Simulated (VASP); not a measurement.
Input of a VASP 6.6.1 run:

File POSCAR:

```
TaRu
1.0
    3.0530000000      0.0000000000      0.0000000000
    0.0000000000      3.0530000000      0.0000000000
    0.0000000000      0.0000000000      3.3890000000
Ta Ru
1 1
Direct
    0.5000000000      0.5000000000      0.5000000000
    0.0000000000      0.0000000000      0.0000000000
```

INCAR.step1

```
SYSTEM = TaRu
PREC = Accurate
ENCUT = 600
EDIFF = 1E-8
ISMEAR = 1
SIGMA = 0.2
LREAL = .FALSE.
LASPH = .TRUE.
NELM = 100
ALGO = Normal
ISIF = 3
LWAVE = .FALSE.
LCHARG = .FALSE.
METAGGA = SCAN
LMIXTAU = .TRUE.
LUSE_VDW = .TRUE.
IVDW_NL = 2
BPARAM = 15.7
CPARAM = 0.0093
IBRION = 2
NSW = 40
EDIFFG = -0.002
```

INCAR.step2

```
SYSTEM = TaRu
PREC = Accurate
ENCUT = 600
EDIFF = 1E-8
ISMEAR = 1
SIGMA = 0.2
LREAL = .FALSE.
LASPH = .TRUE.
NELM = 100
ALGO = Normal
ISIF = 2
LWAVE = .FALSE.
LCHARG = .FALSE.
METAGGA = SCAN
LMIXTAU = .TRUE.
LUSE_VDW = .TRUE.
IVDW_NL = 2
BPARAM = 15.7
CPARAM = 0.0093
IBRION = 6
NFREE = 2
POTIM = 0.015
NSW = 1
```

The input KPOINTS:

```
regular mesh
0
G
  7 7 6
  0 0 0
```

Potentials or basis: VASP PAW PBE potentials, release 64 (Ta_pv, Ru_pv).

Launch:

```console
$ cat potpaw_PBE.64/Ta_pv/POTCAR potpaw_PBE.64/Ru_pv/POTCAR > POTCAR
$ cp INCAR.step1 INCAR
$ mpirun -np 1 vasp_std > vasp.out
$ cp CONTCAR POSCAR
$ cp INCAR.step2 INCAR
$ mpirun -np 1 vasp_std > vasp.out
```

Estimate the highest phonon frequency at Γ, LO-TO splitting left out.

146 cm⁻¹.

What does it give for the relaxed cell?

a = 3.040 Å, b = 3.040 Å, c = 3.335 Å, α = 90.00°, β = 90.00°, γ = 90.00°.

Phonon frequencies in cm⁻¹ (negative: imaginary):
```
              q point          frequencies
(0.000, 0.000, 0.000)  -8 -5 -5 79 146 146
```

 The run has no spin-orbit coupling, so splittings on Ta are missing.

Cost: the VASP run behind this took 27 min of wall time on one MPI rank of Intel Xeon Platinum 8488C (Sapphire Rapids). The host was shared with other jobs.
